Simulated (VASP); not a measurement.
# YTe (I4/mmm) in VASP: a series of runs, part 2 of 3

VASP 6.6.1. Earlier steps stand in the parts before.

## Step 3: Single point, PBEsol (strain +0.015 along x and y, -0.015 along z)

Contents of INCAR:

```
SYSTEM = YTe
  PREC = Accurate
  ENCUT = 520
  EDIFF = 1E-6
  ISMEAR = 0
  SIGMA = 0.15
  LREAL = .False.
  LASPH = .True.
  NELM = 60
  ALGO = Normal
  ISIF = 2
  LWAVE = .False.
  LCHARG = .False.
  GGA = PS
  NBANDS = 16
```

Contents of KPOINTS:

```
Automatic mesh
0
Gamma
  14 14 14
  0 0 0
```

Contents of POSCAR:

```
YTe
1.0
    0.0000000000      3.0932125000      3.0017875000
    3.0932125000      0.0000000000      3.0017875000
    3.0932125000      3.0932125000      0.0000000000
Y Te
1 1
Direct
    0.0000000000      0.0000000000      0.0000000000
    0.5000000000      0.5000000000      0.5000000000
```

Potentials or basis: VASP PAW PBE potentials, release 64 (Y_sv, Te).

The run is started by

```console
$ cat potpaw_PBE.64/Y_sv/POTCAR potpaw_PBE.64/Te/POTCAR > POTCAR
$ mpirun -np 1 vasp_std > vasp.out
```

OUTCAR:

```text
SYSTEM = YTe
   PREC = Accurate
   ENCUT = 520
   EDIFF = 1E-6
   ISMEAR = 0
   LREAL = .False.
   LASPH = .True.
   NELM = 60
   ISIF = 2
   GGA = PS

 ion  position               nearest neighbor table
   1  0.000  0.000  0.000-   2 3.00   2 3.00   2 3.09   2 3.09   2 3.09   2 3.09
   2  0.500  0.500  0.500-   1 3.00   1 3.00   1 3.09   1 3.09   1 3.09   1 3.09

  LATTYP: Found a body centered tetragonal cell.
 ALAT       =     4.3744630688
 C/A-ratio  =     1.3724141467

  Lattice vectors:

 A1 = (   0.0000000000,  -3.0932125000,  -3.0017875000)
 A2 = (   0.0000000000,   3.0932125000,  -3.0017875000)
 A3 = (   3.0932125000,   0.0000000000,   3.0017875000)

Analysis of symmetry for initial positions (statically):
=====================================================================
 Subroutine PRICEL returns:
 Original cell was already a primitive cell.

 Routine SETGRP: Setting up the symmetry group for a
 body centered tetragonal supercell.

 Subroutine GETGRP returns: Found 16 space group operations
 (whereof 16 operations were pure point group operations)
 out of a pool of 16 trial point group operations.

The static configuration has the point symmetry D_4h.

Analysis of symmetry for dynamics (positions and initial velocities):
=====================================================================
 Subroutine PRICEL returns:
 Original cell was already a primitive cell.

 Routine SETGRP: Setting up the symmetry group for a
 body centered tetragonal supercell.

 Subroutine GETGRP returns: Found 16 space group operations
 (whereof 16 operations were pure point group operations)
 out of a pool of 16 trial point group operations.

The dynamic configuration has the point symmetry D_4h.

 Subroutine INISYM returns: Found 16 space group operations
 (whereof 16 operations are pure point group operations),
 and found     1 'primitive' translations

----------------------------------------------------------------------------------------

                                     Primitive cell

  volume of cell :      57.4420

  direct lattice vectors                    reciprocal lattice vectors
     0.000000000  3.093212500  3.001787500    -0.161644245  0.161644245  0.166567420
     3.093212500  0.000000000  3.001787500     0.161644245 -0.161644245  0.166567420
     3.093212500  3.093212500  0.000000000     0.161644245  0.161644245 -0.166567420

  length of vectors
     4.310300658  4.310300658  4.374463069     0.282847007  0.282847007  0.282847007

  position of ions in fractional coordinates (direct lattice)
     0.000000000  0.000000000  0.000000000
     0.500000000  0.500000000  0.500000000

  ion indices of the primitive-cell ions
   primitive index   ion index
                 1           1
                 2           2

----------------------------------------------------------------------------------------

 KPOINTS: Automatic mesh

Automatic generation of k-mesh.
 Grid dimensions read from file:
 generate k-points for:   14   14   14

 Generating k-lattice:

  Cartesian coordinates                     Fractional coordinates (reciprocal lattice)
    -0.011546018  0.011546018  0.011897673     0.071428571  0.000000000  0.000000000
     0.011546018 -0.011546018  0.011897673     0.000000000  0.071428571  0.000000000
     0.011546018  0.011546018 -0.011897673     0.000000000  0.000000000  0.071428571

  Length of vectors
     0.020203358  0.020203358  0.020203358

  Shift w.r.t. Gamma in fractional coordinates (k-lattice)
     0.000000000  0.000000000  0.000000000

 Subroutine IBZKPT returns following result:
 ===========================================

 Found    244 irreducible k-points:

 Following reciprocal coordinates:
            Coordinates               Weight
  0.000000  0.000000  0.000000      1.000000
  0.071429  0.000000  0.000000      8.000000
  0.142857  0.000000  0.000000      8.000000
  0.214286  0.000000  0.000000      8.000000
  0.285714  0.000000  0.000000      8.000000
  0.357143 -0.000000  0.000000      8.000000
[... 16 lines left out ...]
  0.214286  0.142857  0.000000      8.000000
  0.285714  0.142857  0.000000      8.000000
 [... further k-points ...]
   k-points           NKPTS =    244   k-points in BZ     NKDIM =    244   number of bands    NBANDS=     16
   number of dos      NEDOS =    301   number of ions     NIONS =      2
   total plane-waves  NPLWV =  36864
   dimension x,y,z NGX =    32 NGY =   32 NGZ =   36
   dimension x,y,z NGXF=    64 NGYF=   64 NGZF=   72
   ions per type =               1   1
   NGX,Y,Z   is equivalent  to a cutoff of  12.34, 12.34, 13.68 a.u.
   NGXF,Y,Z  is equivalent  to a cutoff of  24.68, 24.68, 27.36 a.u.
 SYSTEM =  YTe
   PREC   = accura    normal or accurate (medium, high low for compatibility)
   ISTART =      0    job   : 0-new  1-cont  2-samecut
   ICHARG =      2    charge: 1-file 2-atom 10-const
   ISPIN  =      1    spin polarized calculation?
   LNONCOLLINEAR =      F non collinear calculations
   LSORBIT =      F    spin-orbit coupling
   LASPH  =      T    aspherical Exc in radial PAW
   ENCUT  =  520.0 eV  38.22 Ry    6.18 a.u.   8.01  8.01  8.13*2*pi/ulx,y,z
   NELM   =     60;   NELMIN=  2; NELMDL= -5     # of ELM steps
   EDIFF  = 0.1E-05   stopping-criterion for ELM
   LREAL  =      F    real-space projection
   EDIFFG = 0.1E-04   stopping-criterion for IOM
   NSW    =      0    number of steps for IOM
   IBRION =     -1    ionic relax: 0-MD 1-quasi-New 2-CG
   NFREE  =      0    steps in history (QN), initial steepest desc. (CG)
   ISIF   =      2    stress and relaxation
   ISYM   =      2    0-nonsym 1-usesym 2-fastsym
   POTIM  = 0.5000    time-step for ionic-motion
   TEBEG  =    0.0;   TEEND  =   0.0 temperature during run
   PSTRESS=    0.0 pullay stress
   NELECT =      17.0000    total number of electrons
   NUPDOWN=      -1.0000    fix difference up-down
   EMIN   =  10.00;   EMAX   =-10.00  energy-range for DOS
   EFERMI =   0.00;   METHOD = LEGACY
   ISMEAR =     0;   SIGMA  =   0.15  broadening in eV -4-tet -1-fermi 0-gaus
   EFERMI_NEDOS =   21; number of points for ismear=-14 and -15
   IALGO  =     38    algorithm
   IMIX   =      4    mixing-type and parameters
     AMIX     =   0.40;   BMIX     =  1.00
     AMIX_MAG =   1.60;   BMIX_MAG =  1.00
  volume/ion in A,a.u.               =      28.72       193.82
  Fermi-wavevector in a.u.,A,eV,Ry     =   1.090975  2.061643 16.194003  1.190226
  Thomas-Fermi vector in A             =   2.227210
   LORBIT       =      0    0 simple, 1 ext, 2 COOP (PROOUT), +10 PAW based schemes
   GGA     = PS    functional components
   LHFCALC =     F    Hartree Fock is set to
   AEXX    =    0.0000 exact exchange contribution
   IVDW    =     0    specifies the selected vdW correction
   LEPSILON=     F    determine dielectric tensor
   LRPA    =     F    only Hartree local field effects (RPA)
 non-spin polarized calculation
 Gauss-broadening in eV      SIGMA  =   0.15
  energy-cutoff  :      520.00
  volume of cell :       57.44
 maximum number of plane-waves:      1572
   NGX = 17   NGY = 17   NGZ = 17

 number of electron      17.0000001 magnetization

 Free energy of the ion-electron system (eV)
  ---------------------------------------------------
  ext. energy  EPLUGINS =         0.00000000
  ---------------------------------------------------
  free energy    TOTEN  =       -13.07487883 eV

  energy without entropy =      -13.06081180  energy(sigma->0) =      -13.06784531

 E-fermi :   6.7581     XC(G=0):  -9.9763

 val. band max:        6.7561281673   @ k =  -0.2857   0.2857   0.2143
 cond. band min:       6.7632381882   @ k =   0.2857   0.0714   0.0000
 fundamental gap:      0.0071100210
 Fermi energy:         6.7581408352

 k-point     1 :       0.0000    0.0000    0.0000
  band No.  band energies     occupation
      1     -36.9673      2.00000
      2     -16.9829      2.00000
      3     -16.9792      2.00000
      4     -16.9792      2.00000
      5      -6.4565      2.00000
      6       4.5400      2.00000
[... 8 lines left out ...]
     15      11.9654      0.00000
     16      16.7739      0.00000
[... 419 lines left out ...]
 k-point    24 :       0.2857    0.1429    0.0000
  band No.  band energies     occupation
      1     -36.9633      2.00000
      2     -17.0485      2.00000
      3     -16.9945      2.00000
      4     -16.9894      2.00000
      5      -5.8855      2.00000
      6       1.8468      2.00000
[... 8 lines left out ...]
     15      13.2709      0.00000
     16      13.5749      0.00000

 [... further k-points ...]

------------------------ aborting loop because EDIFF is reached ----------------------------------------

  FORCE on cell =-STRESS in cart. coord.  units (eV):
  Direction    XX          YY          ZZ          XY          YZ          ZX
  --------------------------------------------------------------------------------------
  -------------------------------------------------------------------------------------
  Total       -0.9721623     -0.9721623      0.6924316      0.0000000      0.0000000     -0.0000000
  in kB      -27.1156428    -27.1156428     19.3133680      0.0000000      0.0000000     -0.0000000
  external PRESSURE =     -11.6393059 kB  Pullay stress =       0.0000000 kB

 VOLUME and BASIS-vectors are now :
 -----------------------------------------------------------------------------
  energy-cutoff  :      520.00
  volume of cell :       57.44
      direct lattice vectors                 reciprocal lattice vectors
     0.000000000  3.093212500  3.001787500    -0.161644245  0.161644245  0.166567420
     3.093212500  0.000000000  3.001787500     0.161644245 -0.161644245  0.166567420
     3.093212500  3.093212500  0.000000000     0.161644245  0.161644245 -0.166567420

 POSITION                                       TOTAL-FORCE (eV/Angst)
 -----------------------------------------------------------------------------------
      0.00000      0.00000      0.00000         0.000000      0.000000      0.000000
      3.09321      3.09321      3.00179         0.000000      0.000000      0.000000
 -----------------------------------------------------------------------------------
    total drift:                                0.000000     -0.000000     -0.000000

  FREE ENERGIE OF THE ION-ELECTRON SYSTEM (eV)
  ---------------------------------------------------
  free  energy   TOTEN  =       -13.0748788299 eV

  energy  without entropy=      -13.0608117956  energy(sigma->0) =      -13.06784531
```

It took 1.7 min on 1 thread of Intel Xeon Platinum 8488C (Sapphire Rapids), shared host; peak memory 0.39 GiB.

Results:

```
Free energy            : -13.0749 eV
Pressure               : -1.2 GPa
Band gap on the k mesh : zero (an odd number of electrons rules out a gap without spin polarisation)
```

Stress tensor (GPa, compression positive):
```
-2.71  0.00  0.00
 0.00 -2.71  0.00
 0.00  0.00  1.93
```

Caveat: the cell differs from its parent crystal (strain +0.015 along x and y, -0.015 along z); the PAW data sets were made with another functional, which shifts forces and pressure a little; spin-orbit coupling is left out, which moves the levels of the heavy elements.

## Step 4: Single point, PBEsol (strain +0.030 along x and y, -0.030 along z)

Contents of INCAR:

```
SYSTEM = YTe
ALGO     = Normal         ! electronic algorithm
EDIFF    = 1E-6           ! SCF threshold, eV
ENCUT    = 520            ! plane-wave cutoff, eV
GGA      = PS             ! functional
ISIF     = 2              ! what is computed and relaxed
ISMEAR   = 0              ! smearing method
LASPH    = .True.         ! aspherical terms in the spheres
LCHARG   = .False.        ! write CHGCAR
LREAL    = .False.        ! projectors in reciprocal space
LWAVE    = .False.        ! write WAVECAR
NBANDS   = 16             ! bands
NELM     = 60             ! most SCF steps
PREC     = Accurate       ! precision mode
SIGMA    = 0.15           ! smearing width, eV
```

Contents of KPOINTS:

```
k-points
0
Gamma
  14 14 14
  0 0 0
```

Contents of POSCAR:

```
YTe
1.0
    0.0000000000      3.1389250000      2.9560750000
    3.1389250000      0.0000000000      2.9560750000
    3.1389250000      3.1389250000      0.0000000000
Y Te
1 1
Direct
    0.0000000000      0.0000000000      0.0000000000
    0.5000000000      0.5000000000      0.5000000000
```

The run is started by

```console
$ cat potpaw_PBE.64/Y_sv/POTCAR potpaw_PBE.64/Te/POTCAR > POTCAR
$ mpirun -np 1 vasp_std > vasp.out
```

Run time: 1.9 min. Hardware: 1 thread of Intel Xeon Platinum 8488C (Sapphire Rapids), shared host; peak memory 0.4 GiB.

The run converged. Its results:

| Item | Value |
| --- | --- |
| Free energy | -13.0175 eV |
| Pressure | -1.6 GPa |
| Band gap on the k mesh | zero (an odd number of electrons rules out a gap without spin polarisation) |

Stress tensor (GPa, compression positive):
```
-4.66  0.00  0.00
 0.00 -4.66  0.00
 0.00  0.00  4.59
```

Levels at points of the mesh, in eV from the Fermi level:
| k point | band 7 | band 8 | band 9 | band 10 | band 11 | band 12 |
| --- | --- | --- | --- | --- | --- | --- |
| (0.00, 0.00, 0.00) | -2.25 | -2.16 | -0.40 | -0.40 | 0.04 | 0.18 |
| (0.50, 0.00, 0.00) | -4.12 | -4.12 | 1.47 | 1.63 | 1.80 | 1.87 |
| (0.50, 0.50, 0.00) | -3.52 | -3.52 | -1.87 | 1.27 | 1.32 | 2.41 |
| (0.50, 0.00, 0.50) | -3.27 | -3.20 | -1.87 | 1.00 | 1.53 | 2.34 |

Caveat: the cell differs from its parent crystal (strain +0.030 along x and y, -0.030 along z); the PAW data sets were made with another functional, which shifts forces and pressure a little; spin-orbit coupling is left out, which moves the levels of the heavy elements.

## Step 5: Single point, PBEsol (strain +0.030 along x and y, -0.015 along z)

Contents of INCAR:

```
ALGO = Normal ; EDIFF = 1E-6
ENCUT = 520 ; GGA = PS
ISIF = 2 ; ISMEAR = 0
LASPH = True ; LCHARG = False
LREAL = False ; LWAVE = False
NBANDS = 16 ; NELM = 100
PREC = Accurate ; SIGMA = 0.15
```

Contents of KPOINTS:

```
k-points
0
Gamma
  14 14 14
```

Contents of POSCAR:

```
YTe
1.0
    0.0000000000      3.1389250000      3.0017875000
    3.1389250000      0.0000000000      3.0017875000
    3.1389250000      3.1389250000      0.0000000000
Y Te
1 1
Direct
    0.0000000000      0.0000000000      0.0000000000
    0.5000000000      0.5000000000      0.5000000000
```

The run is started by

```console
$ cat potpaw_PBE.64/Y_sv/POTCAR potpaw_PBE.64/Te/POTCAR > POTCAR
$ mpirun -np 1 vasp_std > vasp.out
```

Run time: 68 s. Hardware: 1 thread of Intel Xeon 6975P-C (Granite Rapids), shared host; peak memory 0.4 GiB.

The run converged. Its results:

```
Free energy            : -13.0341 eV
Pressure               : -2.8 GPa
Band gap on the k mesh : zero (an odd number of electrons rules out a gap without spin polarisation)
```

Stress tensor (GPa, compression positive):
```
-4.82  0.00  0.00
 0.00 -4.82  0.00
 0.00  0.00  1.38
```

Levels at points of the mesh, in eV from the Fermi level:
```csv
k point,band 7,band 8,band 9,band 10,band 11,band 12
"(0.00, 0.00, 0.00)",-2.26,-2.20,-0.36,-0.36,-0.03,0.23
"(0.50, 0.00, 0.00)",-4.08,-4.08,1.46,1.62,1.74,1.81
"(0.50, 0.50, 0.00)",-3.47,-3.47,-1.83,1.21,1.26,2.38
"(0.50, 0.00, 0.50)",-3.30,-3.24,-1.83,1.03,1.41,2.32
```

Caveat: the cell differs from its parent crystal (strain +0.030 along x and y, -0.015 along z); the PAW data sets were made with another functional, which shifts forces and pressure a little; spin-orbit coupling is left out, which moves the levels of the heavy elements.

[end of part 2 of 3]
